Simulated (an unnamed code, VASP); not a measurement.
**NaH in two plane-wave programs**

Aim: how closely do two programs agree when they are given the same cell, functional and k mesh? The cell is taken from a series of runs on this material, whose earlier steps may have relaxed, scaled, displaced or heated it; both programs get it as it stands.

Main program and level: unnamed code; plane waves, with VASP 6.6.1 beside it; PBE.

### 1. The structure

It takes space group Fm-3m (No. 225, cubic). Conventional cell: a = 4.837 Å, b = 4.837 Å, c = 4.837 Å, α = 90.00°, β = 90.00°, γ = 90.00°. Nearest to Na lie 6 H at 2.42 Å. H has 6 Na at 2.42 Å nearest. Farther neighbours are not listed.

Coordinates:

```
Na H
1.0
    -2.41868    0.00000    2.41868
     0.00000    2.41868    2.41868
    -2.41868    2.41868    0.00000
Na H
1 1
Direct
  0.00000 0.00000 0.00000
  0.50000 0.50000 0.50000
```

### 2. VASP: zone-centre phonons, PBE

Second derivatives magnify differences that forces hide, and they need a tight electronic threshold.

Lines of VASP's logs that name or quote its potential files are left out.

The input, INCAR:

```
SYSTEM = NaH
PREC = Accurate
ENCUT = 500
EDIFF = 1E-08
NELM = 120
ISMEAR = 0
SIGMA = 0.01
LREAL = .FALSE.
ALGO = Normal
GGA = PE
NBANDS = 10
LORBIT = 11
LWAVE = .FALSE.
LCHARG = .FALSE.
ISIF = 2
IBRION = 8
LEPSILON = .TRUE.
LASPH = .TRUE.
GGA_COMPAT = .FALSE.
EFERMI = MIDGAP
KPAR = 2
```

The input, POSCAR:

```
NaH
1.0
   -2.4186809153      0.0000000000      2.4186809153
    0.0000000000      2.4186809153      2.4186809153
   -2.4186809153      2.4186809153      0.0000000000
Na H
1 1
Direct
    0.0000000000      0.0000000000      0.0000000000
    0.5000000000      0.5000000000      0.5000000000
```

The input, KPOINTS:

```
Automatic mesh
0
Gamma
8 8 8
0 0 0
```

The projector-augmented-wave data sets are Na_pv and H (PBE family, release 64).

Run with:

```console
> mpirun -np 2 vasp_std
```

Numbers of over 12 decimals in the logs are rounded to 6 here.

The program printed:

```text
[banner, memory and clock lines left out]
running    2 mpi-ranks, on    1 nodes
 distrk:  each k-point on    1 cores,    2 groups
 distr:  one band on    1 cores,    1 groups

 POSCAR found type information on POSCAR NaH
 POSCAR found :  2 types and       2 ions
 LDA part: xc-table for (Slater+PW92), standard interpolation
 POSCAR, INCAR and KPOINTS ok, starting setup
 FFT: planning ... GRIDC
 FFT: planning ... GRID_SOFT
 FFT: planning ... GRID
 WAVECAR not read
 entering main loop
       N       E                     dE             d eps       ncg     rms          rms(c)
DAV:   1     0.329984917827E+02    0.32998E+02   -0.45665E+03   580   0.794E+02
DAV:   2    -0.449657310580E+01   -0.37495E+02   -0.37080E+02   604   0.188E+02
DAV:   3    -0.550771474778E+01   -0.10111E+01   -0.10105E+01   702   0.317E+01
DAV:   4    -0.551422682816E+01   -0.65121E-02   -0.65115E-02   668   0.258E+00
DAV:   5    -0.551429533868E+01   -0.68511E-04   -0.68509E-04   634   0.270E-01    0.318E+00
DAV:   6    -0.517484292401E+01    0.33945E+00   -0.33731E-01   676   0.303E+00    0.147E+00
DAV:   7    -0.508270676901E+01    0.92136E-01   -0.32734E-01   626   0.233E+00    0.349E-01
DAV:   8    -0.508743904702E+01   -0.47323E-02   -0.10384E-02   618   0.106E+00    0.655E-02
DAV:   9    -0.508741420267E+01    0.24844E-04   -0.11308E-03   680   0.383E-01    0.217E-02
DAV:  10    -0.508739771954E+01    0.16483E-04   -0.57331E-05   656   0.536E-02    0.430E-03
DAV:  11    -0.508740101019E+01   -0.32906E-05   -0.65532E-06   640   0.127E-02    0.340E-03
DAV:  12    -0.508740074355E+01    0.26664E-06   -0.31637E-07   652   0.344E-03    0.295E-04
DAV:  13    -0.508740075268E+01   -0.91310E-08   -0.95215E-09   648   0.692E-04
   1 F= -.50874008E+01 E0= -.50874008E+01  d E =0.000000E+00
 Linear response reoptimize wavefunctions to high precision
DAV:   1    -0.508740077323E+01   -0.20550E-07   -0.36103E-10   510   0.100E-04
DAV:   2    -0.508740077317E+01    0.54115E-10   -0.17798E-11   326   0.343E-05
 Linear response G [H, r] |phi>, progress :
  Direction:   1
       N       E                     dE             d eps       ncg     rms
RMM:   1    -0.191020821394E+02   -0.19102E+02   -0.23976E+02   807   0.113E+02
RMM:   2    -0.212266317089E+02   -0.21245E+01   -0.46149E+00  1095   0.188E+01
RMM:   3    -0.212493075916E+02   -0.22676E-01   -0.13006E-01  1117   0.291E+00
RMM:   4    -0.212501480285E+02   -0.84044E-03   -0.71689E-03  1083   0.579E-01
RMM:   5    -0.212501931044E+02   -0.45076E-04   -0.77470E-04  1154   0.157E-01
RMM:   6    -0.212501951347E+02   -0.20303E-05   -0.11638E-04  1104   0.371E-02
RMM:   7    -0.212501950118E+02    0.12293E-06   -0.36237E-05  1129   0.142E-02
RMM:   8    -0.212501950158E+02   -0.40087E-08   -0.12041E-05  1046   0.428E-03
RMM:   9    -0.212501945093E+02    0.50649E-06   -0.32323E-06   933   0.219E-03
RMM:  10    -0.212501945292E+02   -0.19916E-07   -0.27701E-06   676   0.110E-03
RMM:  11    -0.212501946498E+02   -0.12065E-06   -0.37751E-06   535   0.903E-04
RMM:  12    -0.212501943854E+02    0.26446E-06   -0.16590E-06   425   0.719E-04
RMM:  13    -0.212501948456E+02   -0.46024E-06   -0.54850E-06   371   0.698E-04
RMM:  14    -0.212501941290E+02    0.71664E-06    0.21759E-06   333   0.638E-04
RMM:  15    -0.212501948639E+02   -0.73488E-06   -0.52384E-06   328   0.635E-04
RMM:  16    -0.212501943624E+02    0.50142E-06   -0.43427E-07   319   0.628E-04
RMM:  17    -0.212501950837E+02   -0.72123E-06   -0.78585E-06   316   0.620E-04
 Linear response G [H, r] |phi>, progress :
  Direction:   2
       N       E                     dE             d eps       ncg     rms
RMM:   1    -0.186442180562E+02   -0.18644E+02   -0.22874E+02   820   0.120E+02
RMM:   2    -0.213475159735E+02   -0.27033E+01   -0.49033E+00  1120   0.204E+01
RMM:   3    -0.213723409910E+02   -0.24825E-01   -0.11725E-01  1105   0.287E+00
RMM:   4    -0.213729499900E+02   -0.60900E-03   -0.55587E-03  1093   0.498E-01
RMM:   5    -0.213729800194E+02   -0.30029E-04   -0.74633E-04  1150   0.153E-01
RMM:   6    -0.213729813477E+02   -0.13283E-05   -0.11940E-04  1100   0.359E-02
RMM:   7    -0.213729812009E+02    0.14682E-06   -0.36312E-05  1105   0.147E-02
RMM:   8    -0.213729812013E+02   -0.40780E-09   -0.11877E-05  1030   0.451E-03
RMM:   9    -0.213729806979E+02    0.50335E-06   -0.31988E-06   914   0.252E-03
RMM:  10    -0.213729807239E+02   -0.25965E-07   -0.26670E-06   669   0.116E-03
RMM:  11    -0.213729808420E+02   -0.11815E-06   -0.36570E-06   548   0.945E-04
RMM:  12    -0.213729805776E+02    0.26439E-06   -0.73213E-07   468   0.752E-04
RMM:  13    -0.213729810368E+02   -0.45920E-06   -0.59162E-06   446   0.723E-04
RMM:  14    -0.213729803429E+02    0.69392E-06    0.13059E-06   420   0.645E-04
RMM:  15    -0.213729810463E+02   -0.70333E-06   -0.56875E-06   378   0.641E-04
RMM:  16    -0.213729805771E+02    0.46917E-06   -0.90684E-07   361   0.631E-04
RMM:  17    -0.213729812695E+02   -0.69244E-06   -0.79219E-06   349   0.624E-04
[...]
RMM:   1    -0.217869516557E+02   -0.21787E+02   -0.25031E+02   783   0.109E+02
RMM:   2    -0.243722788169E+02   -0.25853E+01   -0.36434E+00  1076   0.170E+01
RMM:   3    -0.243906036715E+02   -0.18325E-01   -0.10916E-01  1100   0.273E+00
RMM:   4    -0.243913387555E+02   -0.73508E-03   -0.47199E-03  1093   0.427E-01
[...]
RMM:   4    -0.252913631882E+00   -0.44097E-06   -0.14264E-06  1071   0.873E-03
RMM:   5    -0.252913645365E+00   -0.13483E-07   -0.50154E-08  1081   0.177E-03
RMM:   6    -0.252913646054E+00   -0.68864E-09   -0.21226E-09   959   0.306E-04
 change of polarisation eV/A/(eV/A) component  3 :    -0.182    -0.153     0.506
 dielectric tensor                  component  3 :    -1.165    -0.979     4.234
 Linear response to external field, progress :
  Direction:   1
       N       E                     dE             d eps       ncg     rms          rms(c)
RMM:   1    -0.165960339659E+00   -0.16596E+00   -0.31561E-01  1469   0.308E+00
RMM:   2    -0.168907827494E+00   -0.29475E-02   -0.36567E-03  2215   0.418E-01    0.512E-01
RMM:   3    -0.169752345709E+00   -0.84452E-03   -0.13681E-03  2140   0.199E-01    0.314E-01
RMM:   4    -0.190592756517E+00   -0.20840E-01   -0.39322E-03  2088   0.341E-01    0.327E-02
RMM:   5    -0.193068116047E+00   -0.24754E-02   -0.11458E-04  2177   0.690E-02    0.285E-03
RMM:   6    -0.193244777801E+00   -0.17666E-03   -0.35175E-06  2123   0.106E-02    0.102E-03
RMM:   7    -0.193185397808E+00    0.59380E-04   -0.97550E-08  2157   0.232E-03    0.405E-04
RMM:   8    -0.193215752369E+00   -0.30355E-04   -0.94095E-09  2289   0.782E-04    0.942E-05
RMM:   9    -0.193210552451E+00    0.51999E-05   -0.71167E-10  2144   0.194E-04    0.222E-05
RMM:  10    -0.193210631858E+00   -0.79407E-07   -0.17752E-10  1571   0.505E-05    0.181E-06
 change of polarisation eV/A/(eV/A) component  1 :     0.331     0.077    -0.022
 dielectric tensor                  component  1 :     3.116     0.495    -0.141
 Linear response to external field, progress :
  Direction:   2
       N       E                     dE             d eps       ncg     rms          rms(c)
RMM:   1    -0.165960327450E+00   -0.16596E+00   -0.31561E-01  1468   0.308E+00
RMM:   2    -0.168907836847E+00   -0.29475E-02   -0.36483E-03  2209   0.417E-01    0.512E-01
RMM:   3    -0.169752663796E+00   -0.84483E-03   -0.13683E-03  2127   0.199E-01    0.314E-01
RMM:   4    -0.190593286514E+00   -0.20841E-01   -0.39313E-03  2087   0.341E-01    0.327E-02
RMM:   5    -0.193065584562E+00   -0.24723E-02   -0.11438E-04  2173   0.691E-02    0.287E-03
RMM:   6    -0.193244568078E+00   -0.17898E-03   -0.35301E-06  2125   0.106E-02    0.103E-03
RMM:   7    -0.193185385195E+00    0.59183E-04   -0.97930E-08  2150   0.232E-03    0.405E-04
RMM:   8    -0.193215714943E+00   -0.30330E-04   -0.97817E-09  2297   0.796E-04    0.945E-05
RMM:   9    -0.193210604239E+00    0.51107E-05   -0.46237E-10  2143   0.193E-04    0.236E-05
RMM:  10    -0.193210636696E+00   -0.32456E-07   -0.30771E-10  1600   0.518E-05    0.190E-06
 change of polarisation eV/A/(eV/A) component  2 :     0.117     0.331    -0.071
 dielectric tensor                  component  2 :     0.747     3.116    -0.452
 Linear response to external field, progress :
  Direction:   3
       N       E                     dE             d eps       ncg     rms          rms(c)
RMM:   1    -0.165960337568E+00   -0.16596E+00   -0.31561E-01  1469   0.308E+00
RMM:   2    -0.168907839839E+00   -0.29475E-02   -0.36528E-03  2213   0.418E-01    0.512E-01
RMM:   3    -0.169752252044E+00   -0.84441E-03   -0.13679E-03  2134   0.199E-01    0.314E-01
RMM:   4    -0.190592584547E+00   -0.20840E-01   -0.39323E-03  2089   0.341E-01    0.327E-02
RMM:   5    -0.193069037759E+00   -0.24765E-02   -0.11448E-04  2175   0.690E-02    0.284E-03
RMM:   6    -0.193244719957E+00   -0.17568E-03   -0.35146E-06  2132   0.106E-02    0.102E-03
RMM:   7    -0.193185399249E+00    0.59321E-04   -0.97325E-08  2156   0.232E-03    0.405E-04
RMM:   8    -0.193215762438E+00   -0.30363E-04   -0.95244E-09  2287   0.788E-04    0.946E-05
RMM:   9    -0.193210576936E+00    0.51855E-05   -0.76065E-10  2147   0.195E-04    0.232E-05
RMM:  10    -0.193210637950E+00   -0.61014E-07   -0.22615E-10  1576   0.513E-05    0.179E-06
 change of polarisation eV/A/(eV/A) component  3 :     0.023     0.004     0.331
 dielectric tensor                  component  3 :     0.149     0.026     3.116
 Linear response DOF=           2
 Linear response progress:
  Degree of freedom:   1/  2
       N       E                     dE             d eps       ncg     rms          rms(c)
RMM:   1    -0.157194597226E+00   -0.15719E+00   -0.34777E-01  1231   0.574E+00
RMM:   2    -0.160978998517E+00   -0.37844E-02   -0.17472E-02  1965   0.123E+00    0.132E-02
RMM:   3    -0.161098032342E+00   -0.11903E-03   -0.45069E-04  2293   0.191E-01    0.464E-03
RMM:   4    -0.161125429893E+00   -0.27398E-04   -0.18995E-05  2276   0.386E-02    0.208E-03
RMM:   5    -0.161140939855E+00   -0.15510E-04   -0.14467E-06  2224   0.105E-02    0.730E-04
RMM:   6    -0.161143303477E+00   -0.23636E-05   -0.16567E-07  2240   0.286E-03    0.120E-04
RMM:   7    -0.161143436205E+00   -0.13273E-06   -0.24238E-08  2334   0.102E-03    0.733E-05
RMM:   8    -0.161143437094E+00   -0.88919E-09   -0.43478E-09  2314   0.297E-04    0.289E-05
 first order change of Fermi-energy  -0.58555E-05
 force on displaced ion       1 direction 1 :  -0.867   0.000   0.000
 Born effective charge ion    1 direction 1 :   0.972   0.000   0.000
 Linear response progress:
  Degree of freedom:   2/  2
       N       E                     dE             d eps       ncg     rms          rms(c)
RMM:   1    -0.162762356263E-01   -0.16276E-01   -0.45728E-03  2175   0.412E-01
RMM:   2    -0.163625508181E-01   -0.86315E-04   -0.11949E-04  2111   0.486E-02    0.827E-02
RMM:   3    -0.168457124790E-01   -0.48316E-03   -0.22309E-05  2180   0.251E-02    0.488E-02
RMM:   4    -0.178797237203E-01   -0.10340E-02   -0.45250E-05  2129   0.360E-02    0.259E-03
RMM:   5    -0.178945144149E-01   -0.14791E-04   -0.99599E-07  2000   0.690E-03    0.719E-04
RMM:   6    -0.178901065106E-01    0.44079E-05   -0.51442E-08  2192   0.199E-03    0.169E-04
RMM:   7    -0.178883686657E-01    0.17378E-05   -0.23481E-09  2288   0.350E-04    0.284E-05
RMM:   8    -0.178888771064E-01   -0.50844E-06   -0.11220E-10  2249   0.842E-05    0.892E-06
RMM:   9    -0.178889590085E-01   -0.81902E-07    0.18018E-11  2181   0.182E-05    0.391E-07
RMM:  10    -0.178889556435E-01    0.33650E-08    0.24328E-11  2270   0.472E-06    0.300E-07
 first order change of Fermi-energy   0.89918E-03
 force on displaced ion       2 direction 1 :  -0.864   0.000   0.000
 Born effective charge ion    2 direction 1 :  -0.971   0.000   0.000
 Born effective charges drift removed
 Linear response finished
```

OUTCAR, selected parts (step 2):

```text
ion  position               nearest neighbor table
   1  0.000  0.000  0.000-
   2  0.500  0.500  0.500-

  LATTYP: Found a face centered cubic cell.
 ALAT       =     4.8373618306

 Subroutine GETGRP returns: Found 48 space group operations
 (whereof 48 operations were pure point group operations)

The static configuration has the point symmetry O_h .

 Found     29 irreducible k-points:

   k-points           NKPTS =     29   k-points in BZ     NKDIM =     29   number of bands    NBANDS=     10

   dimension x,y,z NGX =    28 NGY =   28 NGZ =   28
   dimension x,y,z NGXF=    56 NGYF=   56 NGZF=   56

   ENCUT  =  500.0 eV  36.75 Ry    6.06 a.u.   6.24  6.24  6.24*2*pi/ulx,y,z

   NELECT =       8.0000    total number of electrons

 k-points in reciprocal lattice and weights: Automatic mesh
   0.00000000  0.00000000  0.00000000       0.002
   0.12500000  0.00000000  0.00000000       0.016
   0.25000000  0.00000000  0.00000000       0.016
   0.37500000  0.00000000  0.00000000       0.016
   0.50000000  0.00000000  0.00000000       0.008
   0.12500000  0.12500000  0.00000000       0.012
   0.25000000  0.12500000  0.00000000       0.047
   0.37500000  0.12500000  0.00000000       0.047
   0.50000000  0.12500000  0.00000000       0.047
[...]
-0.37500000  0.50000000  0.12500000       0.023
  -0.25000000  0.50000000  0.25000000       0.012

 average (electrostatic) potential at core
       1 -49.0713       2 -34.2574

  Total       -0.0266245     -0.0266245     -0.0266245     -0.0000000      0.0000000      0.0000000
  in kB       -1.5073900     -1.5073900     -1.5073900     -0.0000000      0.0000000      0.0000000
  external PRESSURE =      -1.5073900 kB  Pullay stress =       0.0000000 kB

  energy-cutoff  :      500.00
  volume of cell :       28.30
      direct lattice vectors                 reciprocal lattice vectors
    -2.418680915  0.000000000  2.418680915    -0.206724251 -0.206724251  0.206724251
     0.000000000  2.418680915  2.418680915     0.206724251  0.206724251  0.206724251
    -2.418680915  2.418680915  0.000000000    -0.206724251  0.206724251 -0.206724251

 POSITION                                       TOTAL-FORCE (eV/Angst)
 -----------------------------------------------------------------------------------
      0.00000      0.00000      0.00000         0.000000     -0.000000      0.000000
     -2.41868      2.41868      2.41868        -0.000000      0.000000     -0.000000
 -----------------------------------------------------------------------------------
    total drift:                                0.000000     -0.000000     -0.000000

 MACROSCOPIC STATIC DIELECTRIC TENSOR (including local field effects in DFT)
 ------------------------------------------------------
           3.116428     0.000000    -0.000000
           0.000000     3.116428     0.000000
          -0.000000    -0.000000     3.116428
 ------------------------------------------------------

 PIEZOELECTRIC TENSOR (including local field effects)  for field in x, y, z        (C/m^2)
          XX          YY          ZZ          XY          YZ          ZX
  --------------------------------------------------------------------------------
  x     0.00000     0.00000     0.00000     0.00000     0.00000     0.00000
  y     0.00000     0.00000     0.00000     0.00000     0.00000     0.00000
  z     0.00000     0.00000     0.00000     0.00000     0.00000     0.00000

 BORN EFFECTIVE CHARGES (including local field effects) (in |e|, cummulative output)
 ---------------------------------------------------------------------------------
 ion    1
    1     0.97157     0.00000    -0.00000
    2    -0.00000     0.97157    -0.00000
    3     0.00000    -0.00000     0.97157
 ion    2
    1    -0.97157    -0.00000     0.00000
    2     0.00000    -0.97157     0.00000
    3    -0.00000     0.00000    -0.97157

 Eigenvectors and eigenvalues of the dynamical matrix
 ----------------------------------------------------

   1 f  =   14.845931 THz    93.279734 2PiTHz  495.206946 cm-1    61.397809 meV
             X         Y         Z           dx          dy          dz
      0.000000  0.000000  0.000000     0.000000    0.204533    0.000000
     -2.418681  2.418681  2.418681     0.000000   -0.978860    0.000000

   2 f  =   14.845931 THz    93.279734 2PiTHz  495.206946 cm-1    61.397809 meV
             X         Y         Z           dx          dy          dz
      0.000000  0.000000  0.000000    -0.204533    0.000000    0.000000
     -2.418681  2.418681  2.418681     0.978860    0.000000    0.000000

   3 f  =   14.845931 THz    93.279734 2PiTHz  495.206946 cm-1    61.397809 meV
             X         Y         Z           dx          dy          dz
      0.000000  0.000000  0.000000     0.000000    0.000000   -0.204533
     -2.418681  2.418681  2.418681     0.000000    0.000000    0.978860

   4 f/i=    0.005550 THz     0.034873 2PiTHz    0.185135 cm-1     0.022954 meV
             X         Y         Z           dx          dy          dz
      0.000000  0.000000  0.000000     0.978860    0.000000    0.000000
     -2.418681  2.418681  2.418681     0.204533    0.000000    0.000000

   5 f/i=    0.005550 THz     0.034873 2PiTHz    0.185135 cm-1     0.022954 meV
             X         Y         Z           dx          dy          dz
      0.000000  0.000000  0.000000     0.000000    0.000000    0.978860
     -2.418681  2.418681  2.418681     0.000000    0.000000    0.204533

   6 f/i=    0.005550 THz     0.034873 2PiTHz    0.185135 cm-1     0.022954 meV
             X         Y         Z           dx          dy          dz
      0.000000  0.000000  0.000000     0.000000   -0.978860    0.000000
     -2.418681  2.418681  2.418681     0.000000   -0.204533    0.000000

 MACROSCOPIC STATIC DIELECTRIC TENSOR IONIC CONTRIBUTION
 ------------------------------------------------------
           6.972459     0.000000    -0.000000
           0.000000     6.972459    -0.000000
          -0.000000    -0.000000     6.972459
 ------------------------------------------------------

 ELASTIC MODULI CONTR FROM IONIC RELAXATION (kBar)
 Direction    XX          YY          ZZ          XY          YZ          ZX
 --------------------------------------------------------------------------------
 XX           0.0000      0.0000      0.0000      0.0000      0.0000      0.0000
 YY           0.0000      0.0000      0.0000      0.0000      0.0000      0.0000
 ZZ           0.0000      0.0000      0.0000      0.0000      0.0000      0.0000
 XY           0.0000      0.0000      0.0000      0.0000      0.0000      0.0000
 YZ           0.0000      0.0000      0.0000      0.0000      0.0000      0.0000
 ZX           0.0000      0.0000      0.0000      0.0000      0.0000      0.0000
 --------------------------------------------------------------------------------

 PIEZOELECTRIC TENSOR IONIC CONTR  for field in x, y, z        (C/m^2)
          XX          YY          ZZ          XY          YZ          ZX
  --------------------------------------------------------------------------------
  x     0.00000     0.00000     0.00000     0.00000     0.00000     0.00000
  y     0.00000     0.00000     0.00000     0.00000     0.00000     0.00000
  z     0.00000     0.00000     0.00000     0.00000     0.00000     0.00000
```

[end of part 1 of 2]

[Lines on the potential files, build, host, timing and source positions are cut from VASP's logs without a mark.]

[Logs are printed without paths, hosts, clocks, repeated set-up lines and the standing remarks that a program may print on its own settings, such as how far it seeks lower states.]

[Hosts, paths, dates, database ids (printed as entryN), source tags and the programs' standing remarks are cut or masked in the printed files.]

[VASP runs that did not converge can be left out without a line of their own.]
